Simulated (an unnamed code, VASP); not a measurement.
# MoSe2: VASP beside the unnamed code, part 2 of 2

One calculation is typed for both programs; each brings its own data sets. How far apart do they land? The structure shown comes from an earlier run, which isn't shown and may have moved the atoms alone.

VASP 6.6.1 and the unnamed code.

So far: Starting point; the unnamed code: elastic constants, LDA.

### Step 3. VASP: elastic constants, LDA

Level of this step: LDA, no spin polarisation; plane waves and PAW (Mo_sv, Se) (VASP).

The same cell, functional (in two slightly different forms), mesh and smearing now go to VASP, with its own data sets.

Lines of VASP's logs that name or quote its potential files are left out.

Input file INCAR:

```
SYSTEM = MoSe2
PREC = Accurate
ENCUT = 500
EDIFF = 1E-08
NELM = 120
ISMEAR = 0
SIGMA = 0.02
LREAL = .FALSE.
ALGO = Normal
GGA = CA
NBANDS = 32
LASPH = .TRUE.
LORBIT = 11
LWAVE = .FALSE.
LCHARG = .FALSE.
ISIF = 3
IBRION = 6
NFREE = 2
POTIM = 0.015
NSW = 1
GGA_COMPAT = .FALSE.
EFERMI = MIDGAP
KPAR = 2
```

Input file POSCAR:

```
MoSe2
1.0
    3.2494298107      0.0000000000      0.0000000000
   -1.6247149053      2.8140887639      0.0000000000
    0.0000000000      0.0000000000     12.7347297699
Mo Se
2 4
Direct
    0.3333333333      0.6666666667      0.2500000000
    0.6666666667      0.3333333333      0.7500000000
    0.3333333333      0.6666666667      0.6199080218
    0.6666666667      0.3333333333      0.1199080218
    0.3333333333      0.6666666667      0.8800919782
    0.6666666667      0.3333333333      0.3800919782
```

Input file KPOINTS:

```
Automatic mesh
0
Gamma
9 9 2
0 0 0
```

The projector-augmented-wave data sets are Mo_sv and Se (LDA family, release 64).

On the command line:

```
> mpirun -np 2 vasp_std
```

Numbers of over 12 decimals in the logs are rounded to 6 here.

The log of the run:

```text
[banner, memory and clock lines left out]
running    2 mpi-ranks, on    1 nodes
 distrk:  each k-point on    1 cores,    2 groups
 distr:  one band on    1 cores,    1 groups

 POSCAR found type information on POSCAR MoSe
 POSCAR found :  2 types and       6 ions
 LDA part: xc-table for (Slater(with rela. corr.)+CA(PZ))
 , standard interpolation
 POSCAR, INCAR and KPOINTS ok, starting setup
 FFT: planning ... GRIDC
 FFT: planning ... GRID_SOFT
 FFT: planning ... GRID
 WAVECAR not read
 entering main loop
       N       E                     dE             d eps       ncg     rms          rms(c)
DAV:   1     0.452279142344E+03    0.45228E+03   -0.28160E+04  1720   0.148E+03
DAV:   2    -0.211175839916E+02   -0.47340E+03   -0.46117E+03  1824   0.386E+02
DAV:   3    -0.467810127256E+02   -0.25663E+02   -0.25433E+02  1944   0.781E+01
DAV:   4    -0.472681641748E+02   -0.48715E+00   -0.48536E+00  1832   0.105E+01
DAV:   5    -0.472776637354E+02   -0.94996E-02   -0.94930E-02  1944   0.129E+00    0.276E+01
DAV:   6    -0.459301984373E+02    0.13475E+01   -0.12404E+01  1760   0.205E+01    0.746E+00
DAV:   7    -0.456040668864E+02    0.32613E+00   -0.76274E+00  1688   0.141E+01    0.722E+00
DAV:   8    -0.452710033693E+02    0.33306E+00   -0.12216E+00  1824   0.632E+00    0.172E+00
DAV:   9    -0.452724092315E+02   -0.14059E-02   -0.10437E-01  1936   0.155E+00    0.831E-01
DAV:  10    -0.452679539233E+02    0.44553E-02   -0.22781E-02  1896   0.946E-01    0.954E-02
DAV:  11    -0.452680230329E+02   -0.69110E-04   -0.85381E-04  1872   0.159E-01    0.427E-02
DAV:  12    -0.452680100554E+02    0.12977E-04   -0.66768E-05  1896   0.437E-02    0.240E-02
DAV:  13    -0.452680083620E+02    0.16934E-05   -0.39885E-05  1912   0.340E-02    0.142E-02
DAV:  14    -0.452680077908E+02    0.57118E-06   -0.45298E-06  1888   0.130E-02    0.152E-03
DAV:  15    -0.452680078435E+02   -0.52687E-07   -0.32259E-07  1840   0.235E-03    0.205E-03
DAV:  16    -0.452680078151E+02    0.28403E-07   -0.17339E-07  1960   0.244E-03    0.291E-04
DAV:  17    -0.452680078155E+02   -0.36016E-09   -0.48792E-09  1152   0.448E-04
   1 F= -.45268008E+02 E0= -.45268008E+02  d E =0.000000E+00
[... from here on, the cycles between the ionic steps are left out ...]
   2 F= -.45254341E+02 E0= -.45254341E+02  d E =0.000000E+00
   3 F= -.45242888E+02 E0= -.45242888E+02  d E =0.000000E+00
  14 F= -.45265918E+02 E0= -.45265918E+02  d E =0.000000E+00
  15 F= -.45265918E+02 E0= -.45265918E+02  d E =0.000000E+00
  16 F= -.45264848E+02 E0= -.45264848E+02  d E =0.000000E+00
  17 F= -.45264848E+02 E0= -.45264848E+02  d E =0.000000E+00
  18 F= -.45267008E+02 E0= -.45267008E+02  d E =0.000000E+00
  19 F= -.45267008E+02 E0= -.45267008E+02  d E =0.000000E+00
  20 F= -.45264989E+02 E0= -.45264989E+02  d E =0.000000E+00
 Finite differences progress:
  Degree of freedom:  10/ 10
  Displacement:        1/  2
  Total:              19/ 20
 bond charge predicted
       N       E                     dE             d eps       ncg     rms          rms(c)
DAV:   1    -0.452656470744E+02   -0.65817E-03   -0.80680E-01  1544   0.312E+00    0.485E-01
DAV:   2    -0.452675352656E+02   -0.18882E-02   -0.25062E-02  1904   0.619E-01    0.287E-01
DAV:   3    -0.452674751614E+02    0.60104E-04   -0.37846E-04  1640   0.116E-01    0.155E-01
DAV:   4    -0.452674577550E+02    0.17406E-04   -0.13040E-04  1912   0.557E-02    0.310E-02
DAV:   5    -0.452674526860E+02    0.50690E-05   -0.56232E-05  1960   0.466E-02    0.114E-02
DAV:   6    -0.452674512699E+02    0.14161E-05   -0.77900E-06  1920   0.155E-02    0.418E-03
DAV:   7    -0.452674511465E+02    0.12339E-06   -0.70954E-07  1800   0.401E-03    0.238E-03
DAV:   8    -0.452674511327E+02    0.13820E-07   -0.16561E-07  1672   0.233E-03    0.550E-04
DAV:   9    -0.452674511325E+02    0.17189E-09   -0.24766E-08  1344   0.802E-04
  21 F= -.45267451E+02 E0= -.45267451E+02  d E =0.000000E+00
 Finite differences progress:
  Degree of freedom:  10/ 10
  Displacement:        2/  2
  Total:              20/ 20
```

Hardware: 2 MPI ranks of Intel Xeon Platinum 8259CL at 2.50GHz (Skylake/Cascade Lake), shared host.

Parts of OUTCAR (step 3):

```text
ion  position               nearest neighbor table
   1  0.333  0.667  0.250-   4 2.50   6 2.50   4 2.50   6 2.50   4 2.50   6 2.50
   2  0.667  0.333  0.750-   3 2.50   5 2.50   3 2.50   5 2.50   3 2.50   5 2.50
   3  0.333  0.667  0.620-   2 2.50   2 2.50   2 2.50
   4  0.667  0.333  0.120-   1 2.50   1 2.50   1 2.50
   5  0.333  0.667  0.880-   2 2.50   2 2.50   2 2.50
   6  0.667  0.333  0.380-   1 2.50   1 2.50   1 2.50

  LATTYP: Found a hexagonal cell.
 ALAT       =     3.2494298107
 C/A-ratio  =     3.9190659629

 Subroutine GETGRP returns: Found 24 space group operations
 (whereof 12 operations were pure point group operations)

The static configuration has the point symmetry D_3d.
 The point group associated with its full space group is D_6h.

 Found     24 irreducible k-points:

   k-points           NKPTS =     24   k-points in BZ     NKDIM =     24   number of bands    NBANDS=     32

   dimension x,y,z NGX =    24 NGY =   24 NGZ =   96
   dimension x,y,z NGXF=    48 NGYF=   48 NGZF=  192

   ENCUT  =  500.0 eV  36.75 Ry    6.06 a.u.   5.92  5.92 23.22*2*pi/ulx,y,z

   NELECT =      52.0000    total number of electrons

 k-points in reciprocal lattice and weights: Automatic mesh
   0.00000000  0.00000000  0.00000000       0.006
   0.11111111 -0.00000000  0.00000000       0.037
   0.22222222 -0.00000000  0.00000000       0.037
   0.33333333  0.00000000  0.00000000       0.037
   0.44444444 -0.00000000  0.00000000       0.037
   0.11111111  0.11111111  0.00000000       0.037
   0.22222222  0.11111111  0.00000000       0.074
   0.33333333  0.11111111  0.00000000       0.074
   0.44444444  0.11111111  0.00000000       0.037
[...]
0.33333333  0.22222222  0.50000000       0.074
   0.33333333  0.33333333  0.50000000       0.012

 average (electrostatic) potential at core
       1 -74.9764       2 -74.9737       3 -57.6579       4 -57.6645       5 -57.6550
       6 -57.6670

 E-fermi :   7.3292

 k-point     1 :       0.0000    0.0000    0.0000
  band No.  band energies     occupation
    ...
     22       5.3988      2.00000
     23       5.3988      2.00000
     24       5.6370      2.00000
     25       6.1828      2.00000
     26       6.9157      2.00000
     27       9.4607      0.00000
     28       9.4607      0.00000
     29       9.5408      0.00000
     30       9.5408      0.00000
     31       9.6441      0.00000
    ...

 k-point     2 :       0.1111   -0.0000    0.0000
  band No.  band energies     occupation
    ...
     22       5.1223      2.00000
     23       5.3627      2.00000
     24       5.6860      2.00000
     25       6.3569      2.00000
     26       6.6064      2.00000
     27       9.0453      0.00000
     28       9.0915      0.00000
     29       9.1848      0.00000
     30       9.2978      0.00000
     31       9.3486      0.00000
    ...

 k-point     3 :       0.2222   -0.0000    0.0000
  band No.  band energies     occupation
    ...
     22       4.9544      2.00000
     23       5.0218      2.00000
     24       5.6130      2.00000
     25       5.7890      2.00000
     26       5.8227      2.00000
     27       8.1205      0.00000
     28       8.8186      0.00000
     29       8.8463      0.00000
     30       8.9878      0.00000
     31       9.1326      0.00000
    ...

 Eigenvectors and eigenvalues of the dynamical matrix
 ----------------------------------------------------

   1 f  =   10.757067 THz    67.588645 2PiTHz  358.817133 cm-1    44.487635 meV
             X         Y         Z           dx          dy          dz
     -0.000000  1.876059  3.183682     0.000000   -0.000000   -0.557179
      1.624715  0.938030  9.551047     0.000000    0.000000    0.557179
     -0.000000  1.876059  7.894361     0.000000   -0.000000   -0.307856
      1.624715  0.938030  1.526996    -0.000000    0.000000    0.307856
     -0.000000  1.876059 11.207734    -0.000000   -0.000000   -0.307856
      1.624715  0.938030  4.840369    -0.000000    0.000000    0.307856

   2 f  =   10.648215 THz    66.904709 2PiTHz  355.186226 cm-1    44.037460 meV
             X         Y         Z           dx          dy          dz
     -0.000000  1.876059  3.183682     0.000000    0.000000    0.557750
      1.624715  0.938030  9.551047     0.000000    0.000000    0.557750
     -0.000000  1.876059  7.894361    -0.000000   -0.000000   -0.307340
      1.624715  0.938030  1.526996    -0.000000   -0.000000   -0.307340
     -0.000000  1.876059 11.207734    -0.000000   -0.000000   -0.307340
      1.624715  0.938030  4.840369     0.000000   -0.000000   -0.307340

   3 f  =    8.704925 THz    54.694656 2PiTHz  290.365040 cm-1    36.000660 meV
             X         Y         Z           dx          dy          dz
     -0.000000  1.876059  3.183682    -0.315302   -0.460043   -0.000000
      1.624715  0.938030  9.551047    -0.315302   -0.460043   -0.000000
     -0.000000  1.876059  7.894361     0.173764    0.253532   -0.000000
      1.624715  0.938030  1.526996     0.173764    0.253532    0.000000
     -0.000000  1.876059 11.207734     0.173764    0.253532   -0.000000
      1.624715  0.938030  4.840369     0.173764    0.253532   -0.000000

   4 f  =    8.704925 THz    54.694656 2PiTHz  290.365040 cm-1    36.000660 meV
             X         Y         Z           dx          dy          dz
     -0.000000  1.876059  3.183682    -0.460043    0.315302   -0.000000
      1.624715  0.938030  9.551047    -0.460043    0.315302   -0.000000
     -0.000000  1.876059  7.894361     0.253532   -0.173764   -0.000000
      1.624715  0.938030  1.526996     0.253532   -0.173764   -0.000000
     -0.000000  1.876059 11.207734     0.253532   -0.173764    0.000000
      1.624715  0.938030  4.840369     0.253532   -0.173764    0.000000

   5 f  =    8.698708 THz    54.655593 2PiTHz  290.157661 cm-1    35.974949 meV
             X         Y         Z           dx          dy          dz
     -0.000000  1.876059  3.183682     0.315764    0.460713   -0.000000
      1.624715  0.938030  9.551047    -0.315764   -0.460713   -0.000000
     -0.000000  1.876059  7.894361     0.173347    0.252921   -0.000000
      1.624715  0.938030  1.526996    -0.173347   -0.252921   -0.000000
     -0.000000  1.876059 11.207734     0.173347    0.252921   -0.000000
      1.624715  0.938030  4.840369    -0.173347   -0.252921    0.000000

   6 f  =    8.698708 THz    54.655593 2PiTHz  290.157661 cm-1    35.974949 meV
             X         Y         Z           dx          dy          dz
     -0.000000  1.876059  3.183682    -0.460713    0.315764    0.000000
      1.624715  0.938030  9.551047     0.460713   -0.315764   -0.000000
     -0.000000  1.876059  7.894361    -0.252921    0.173347    0.000000
      1.624715  0.938030  1.526996     0.252921   -0.173347    0.000000
     -0.000000  1.876059 11.207734    -0.252921    0.173347    0.000000
      1.624715  0.938030  4.840369     0.252921   -0.173347    0.000000

   7 f  =    7.428526 THz    46.674806 2PiTHz  247.788958 cm-1    30.721902 meV
             X         Y         Z           dx          dy          dz
     -0.000000  1.876059  3.183682     0.000000   -0.000000   -0.000000
      1.624715  0.938030  9.551047    -0.000000   -0.000000   -0.000000
     -0.000000  1.876059  7.894361     0.000000    0.000000   -0.500000
      1.624715  0.938030  1.526996    -0.000000    0.000000   -0.500000
     -0.000000  1.876059 11.207734    -0.000000   -0.000000    0.500000
      1.624715  0.938030  4.840369     0.000000   -0.000000    0.500000

   8 f  =    7.333407 THz    46.077155 2PiTHz  244.616126 cm-1    30.328521 meV
             X         Y         Z           dx          dy          dz
     -0.000000  1.876059  3.183682     0.000000   -0.000000   -0.000000
      1.624715  0.938030  9.551047     0.000000    0.000000   -0.000000
     -0.000000  1.876059  7.894361    -0.000000   -0.000000    0.500000
      1.624715  0.938030  1.526996    -0.000000    0.000000   -0.500000
     -0.000000  1.876059 11.207734     0.000000    0.000000   -0.500000
      1.624715  0.938030  4.840369     0.000000   -0.000000    0.500000

   9 f  =    5.148468 THz    32.348778 2PiTHz  171.734405 cm-1    21.292343 meV
             X         Y         Z           dx          dy          dz
     -0.000000  1.876059  3.183682     0.000000   -0.000000   -0.000000
      1.624715  0.938030  9.551047     0.000000    0.000000    0.000000
     -0.000000  1.876059  7.894361    -0.282674   -0.412426   -0.000000
      1.624715  0.938030  1.526996    -0.282674   -0.412426   -0.000000
     -0.000000  1.876059 11.207734     0.282674    0.412426    0.000000
      1.624715  0.938030  4.840369     0.282674    0.412426    0.000000

  10 f  =    5.148468 THz    32.348778 2PiTHz  171.734405 cm-1    21.292343 meV
             X         Y         Z           dx          dy          dz
     -0.000000  1.876059  3.183682    -0.000000    0.000000   -0.000000
      1.624715  0.938030  9.551047     0.000000   -0.000000   -0.000000
     -0.000000  1.876059  7.894361     0.412426   -0.282674    0.000000
      1.624715  0.938030  1.526996     0.412426   -0.282674   -0.000000
     -0.000000  1.876059 11.207734    -0.412426    0.282674   -0.000000
      1.624715  0.938030  4.840369    -0.412426    0.282674    0.000000

  11 f  =    5.096503 THz    32.022271 2PiTHz  170.001032 cm-1    21.077432 meV
             X         Y         Z           dx          dy          dz
     -0.000000  1.876059  3.183682     0.000000    0.000000   -0.000000
      1.624715  0.938030  9.551047    -0.000000    0.000000    0.000000
     -0.000000  1.876059  7.894361     0.282675    0.412426    0.000000
      1.624715  0.938030  1.526996    -0.282675   -0.412426   -0.000000
     -0.000000  1.876059 11.207734    -0.282675   -0.412426    0.000000
      1.624715  0.938030  4.840369     0.282675    0.412426    0.000000

  12 f  =    5.096503 THz    32.022271 2PiTHz  170.001031 cm-1    21.077432 meV
             X         Y         Z           dx          dy          dz
     -0.000000  1.876059  3.183682     0.000000   -0.000000    0.000000
      1.624715  0.938030  9.551047    -0.000000   -0.000000   -0.000000
     -0.000000  1.876059  7.894361     0.412426   -0.282675   -0.000000
      1.624715  0.938030  1.526996    -0.412426    0.282675    0.000000
     -0.000000  1.876059 11.207734    -0.412426    0.282675   -0.000000
      1.624715  0.938030  4.840369     0.412426   -0.282675   -0.000000

  13 f  =    1.346985 THz     8.463359 2PiTHz   44.930600 cm-1     5.570682 meV
             X         Y         Z           dx          dy          dz
     -0.000000  1.876059  3.183682    -0.000000   -0.000000    0.435375
      1.624715  0.938030  9.551047    -0.000000    0.000000   -0.435375
     -0.000000  1.876059  7.894361    -0.000000    0.000000   -0.393985
      1.624715  0.938030  1.526996    -0.000000   -0.000000    0.393985
     -0.000000  1.876059 11.207734    -0.000000    0.000000   -0.393985
      1.624715  0.938030  4.840369    -0.000000   -0.000000    0.393985
    [... 43 further lines ...]
     -0.000000  1.876059 11.207734     0.000000   -0.000000   -0.394389
      1.624715  0.938030  4.840369     0.000000   -0.000000   -0.394389

 ELASTIC MODULI CONTR FROM IONIC RELAXATION (kBar)
 Direction    XX          YY          ZZ          XY          YZ          ZX
 --------------------------------------------------------------------------------
 XX        -406.5422   -239.8776   -863.0359     -0.0000     -0.0000     -0.0000
 YY        -239.8776   -406.5422   -863.0359     -0.0000     -0.0000      0.0000
 ZZ        -863.0359   -863.0359  -2304.4807     -0.0000     -0.0000      0.0000
 XY          -0.0000     -0.0000     -0.0000    -83.3323      0.0000     -0.0000
 YZ          -0.0000      0.0000     -0.0000      0.0000  -1145.4920     -0.0000
 ZX           0.0000     -0.0000      0.0000     -0.0000     -0.0000  -1145.4918
 --------------------------------------------------------------------------------

 TOTAL ELASTIC MODULI (kBar)
 Direction    XX          YY          ZZ          XY          YZ          ZX
 --------------------------------------------------------------------------------
 XX        1960.2278    455.9489    136.5931      0.0000     -0.0000     -0.0000
 YY         455.9489   1960.2278    136.5931      0.0000     -0.0000      0.0000
 ZZ         136.5931    136.5931    538.3966      0.0000     -0.0000      0.0000
 XY           0.0000      0.0000      0.0000    752.1394      0.0000     -0.0000
 YZ          -0.0000      0.0000     -0.0000      0.0000    209.1049      0.0000
 ZX           0.0000     -0.0000      0.0000     -0.0000      0.0000    209.1050
 --------------------------------------------------------------------------------

 total charge
# of ion       s       p       d       tot
------------------------------------------
    1        2.285   6.197   4.014  12.496
    2        2.285   6.197   4.014  12.496
    3        1.483   2.340   0.070   3.893
    4        1.483   2.340   0.070   3.893
    5        1.483   2.340   0.070   3.893
    6        1.483   2.340   0.070   3.893
--------------------------------------------------
tot         10.502  21.755   8.307  40.564

[... 3 further parts left out ...]
```

CONTCAR:

```
MoSe2
   1.00000000000000
     3.2494298107000001    0.0000000000000000    0.0000000000000000
    -1.6247149053000001    2.8140887639000001    0.0000000000000000
     0.0000000000000000    0.0000000000000000   12.7347297698999995
  Mo              Se
     2     4
Direct
     0.3333333332999970    0.6666666667000030    0.2500000000000000
     0.6666666667000030    0.3333333332999970    0.7500000000000000
     0.3333333332999971    0.6666666667000031    0.6187301405044389
     0.6666666667000030    0.3333333332999970    0.1199080218000006
     0.3333333332999970    0.6666666667000030    0.8800919781999994
     0.6666666667000030    0.3333333332999970    0.3800919781999994
```

This run has no spin polarisation, so a moment on Mo, if there is one, isn't seen. The last energy, forces, stress and levels in OUTCAR belong to the last displaced cell, not to the cell of POSCAR.

Levels, forces or a CONTCAR printed for this step are those of its last displaced cell, not of the structure at rest.

### Step 4. Side by side

Known differences besides the potentials themselves: the two LDA forms differ slightly; the data sets hold 92 valence electrons in the unnamed code (on its default PAW (the set named soft_2) files) and 52 in VASP; the cutoff is 290 eV in the unnamed code and 500 eV in VASP; VASP's log shows a relativistic correction to its local exchange, the unnamed code's none; VASP takes each elastic constant from one size of strain, the unnamed code from those that its log lists; the unnamed code's log warns that its cutoff lies below the recommended one. Total energies have different zeros and are not compared.

Compared:

```tsv
quantity	unnamed code	VASP	difference
C11 (GPa)	194.1	196.0	-0.97 %
C22 (GPa)	194.1	196.0	-0.97 %
C33 (GPa)	53.5	53.8	-0.58 %
C12 (GPa)	44.1	45.6	-3.30 %
C13 (GPa)	11.5	13.7	-15.91 %
C23 (GPa)	11.5	13.7	-15.91 %
C44 (GPa)	18.0	20.9	-14.02 %
C55 (GPa)	18.0	20.9	-14.02 %
C66 (GPa)	75.0	75.2	-0.26 %
```

### Step 5. Results

```json
{
 "difference in C13 (elastic constants, LDA)": "-16 %"
}
```

What this shows: The difference in C13 is -16 % (elastic constants, LDA), beyond the 5 % picked in this series as the mark of a large difference. The data sets hold unlike numbers of valence electrons (92 in the unnamed code and 52 in VASP), so part of the differences may come from the potentials. Such differences can come from data sets, numerical settings and the points named under the comparisons, not from the functional's error against experiment.

[Lines on the potential files, build, host, timing and source positions are cut from VASP's logs without a mark.]

[Logs are printed without paths, hosts, clocks, repeated set-up lines and the standing remarks that a program may print on its own settings, such as how far it seeks lower states.]

[Hosts, paths, dates, database ids (printed as entryN), source tags and the programs' standing remarks are cut or masked in the printed files.]

[VASP runs that did not converge can be left out without a line of their own.]
